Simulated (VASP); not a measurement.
Input of a VASP 6.6.1 run:

Contents of INCAR:

```
SYSTEM = NaBH4
ALGO = Normal
EDIFF = 1E-7
EDIFFG = -0.005
ENCUT = 600
GGA = PE
IBRION = 2
ISIF = 3
ISMEAR = 0
LASPH = .TRUE.
LCHARG = .FALSE.
LREAL = .FALSE.
LWAVE = .FALSE.
NELM = 100
NSW = 100
PREC = Accurate
SIGMA = 0.02
```

The input KPOINTS:

```
k-points
0
G
  6 6 4
  0 0 0
```

The input POSCAR:

```
NaBH4
1.0
    4.2763238900      0.0000000000      0.0000000000
    0.0000000000      4.2763238900      0.0000000000
    0.0000000000      0.0000000000      5.7988274300
Na B H
2 2 8
Direct
    0.5000000000      0.5000000000      0.5000000000
    0.0000000000      0.0000000000      0.0000000000
    0.5000000000      0.5000000000      0.0000000000
    0.0000000000      0.0000000000      0.5000000000
    0.9914190300      0.2332125400      0.3792786900
    0.0085809700      0.7667874600      0.3792786900
    0.2332125400      0.0085809700      0.6207213100
    0.4914190300      0.2667874600      0.1207213100
    0.2667874600      0.5085809700      0.8792786900
    0.7667874600      0.9914190300      0.6207213100
    0.7332125400      0.4914190300      0.8792786900
    0.5085809700      0.7332125400      0.1207213100
```

Potentials or basis: VASP PAW PBE potentials, release 64 (Na_pv, B, H).

The run is started by

```console
$ cat potpaw_PBE.64/Na_pv/POTCAR potpaw_PBE.64/B/POTCAR potpaw_PBE.64/H/POTCAR > POTCAR
$ mpirun -np 1 vasp_std > vasp.out
```

Q: Predict the space group after relaxing (to 0.05 Å).

A: P-42_1c (No. 114).

Q: What does it give for the relaxed volume?

A: 9.31 Å³/atom.

Q: Predict the relaxed cell.

A: a = 4.352 Å, b = 4.352 Å, c = 5.898 Å, α = 90.00°, β = 90.00°, γ = 90.00°.

Forces in eV/Å, atoms in the order of the input:
```
Na   0.000  0.000  0.000
Na   0.000  0.000  0.000
B    0.000  0.000  0.000
B    0.000  0.000  0.000
H    0.004  0.002  0.000
H   -0.004 -0.002  0.000
H    0.002 -0.004  0.000
H    0.004 -0.002  0.000
H   -0.002 -0.004  0.000
H   -0.002  0.004  0.000
H    0.002  0.004  0.000
H   -0.004  0.002  0.000
```

Time and hardware: the PBE cell relaxation behind this (12 atoms in its input) took 2.9 min of wall time on one MPI rank of Intel Xeon 6975P-C (Granite Rapids). The host was shared with other jobs.
